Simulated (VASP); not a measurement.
# CdS: relaxation of the cell

CdS, P6_3mc (no. 186), 4 atoms in the cell. PBE; PAW potentials Cd, S (PBE set).

## Input

INCAR.step1:
```
ALGO = Normal
EDIFF = 1E-8
EDIFFG = -0.005
ENCUT = 500
GGA = PE
IBRION = 2
ISIF = 3
ISMEAR = 0
KPAR = 4
LASPH = T
LCHARG = F
LREAL = F
LWAVE = F
NELM = 120
NSW = 60
PREC = Accurate
SIGMA = 0.02
```

INCAR.step2, as INCAR.step1 but for:
```
- EDIFFG = -0.005
- IBRION = 2
+ EDIFFG = -0.001
+ IBRION = 1
```

KPOINTS:
```
k-points
0
Gamma
  8 8 6
```

POSCAR.step1:
```
CdS
1.0
    4.1500000000      0.0000000000      0.0000000000
   -2.0750000000      3.5940054257      0.0000000000
    0.0000000000      0.0000000000      6.7370000000
Cd S
2 2
Direct
    0.6666666667      0.3333333333      0.5000000000
    0.3333333333      0.6666666667      0.0000000000
    0.6666666667      0.3333333333      0.8750000000
    0.3333333333      0.6666666667      0.3750000000
```

Commands (each step's output is kept before the next begins):
```
cat potpaw_PBE.64/Cd/POTCAR potpaw_PBE.64/S/POTCAR > POTCAR
cp INCAR.step1 INCAR
cp POSCAR.step1 POSCAR
mpirun -np 4 vasp_std > vasp.out
cp CONTCAR POSCAR
cp INCAR.step2 INCAR
mpirun -np 4 vasp_std > vasp.out
```

## Result

- Volume (A^3): 104.704
- Pressure left (GPa): 0.00
- Ionic steps: 12
- SCF steps in all: 117

Ionic steps (each pass sets up its plane waves anew for its first cell):

| Pass | Step | Energy (eV) | Largest force (eV/A) | Volume (A^3/atom) | Pressure (GPa) | SCF steps |
|---|---|---|---|---|---|---|
| 1 | 1 | -12.26765 | 0.0695 | 25.1208 | 2.41 | 17 |
| 1 | 2 | -12.29580 | 0.0019 | 26.5197 | -0.70 | 10 |
| 1 | 3 | -12.29889 | 0.0151 | 26.1697 | -0.00 | 12 |
| 1 | 4 | -12.29888 | 0.0142 | 26.1910 | -0.04 | 7 |
| 1 | 5 | -12.29893 | 0.0074 | 26.1645 | 0.01 | 9 |
| 1 | 6 | -12.29893 | 0.0063 | 26.1602 | 0.02 | 8 |
| 1 | 7 | -12.29894 | 0.0040 | 26.1651 | 0.01 | 7 |
| 2 | 8 | -12.29996 | 0.0040 | 26.1651 | 0.02 | 20 |
| 2 | 9 | -12.29997 | 0.0042 | 26.1788 | -0.01 | 7 |
| 2 | 10 | -12.29998 | 0.0038 | 26.1762 | -0.00 | 7 |
| 2 | 11 | -12.29999 | 0.0014 | 26.1771 | -0.00 | 6 |
| 2 | 12 | -12.29999 | 0.0002 | 26.1761 | 0.00 | 7 |

The volume after each pass is 26.1651, 26.1761 A^3/atom.

VASP 6.6.1 took 101 s on 4 cores (Intel Xeon 6975P-C (Granite Rapids)), a shared host.
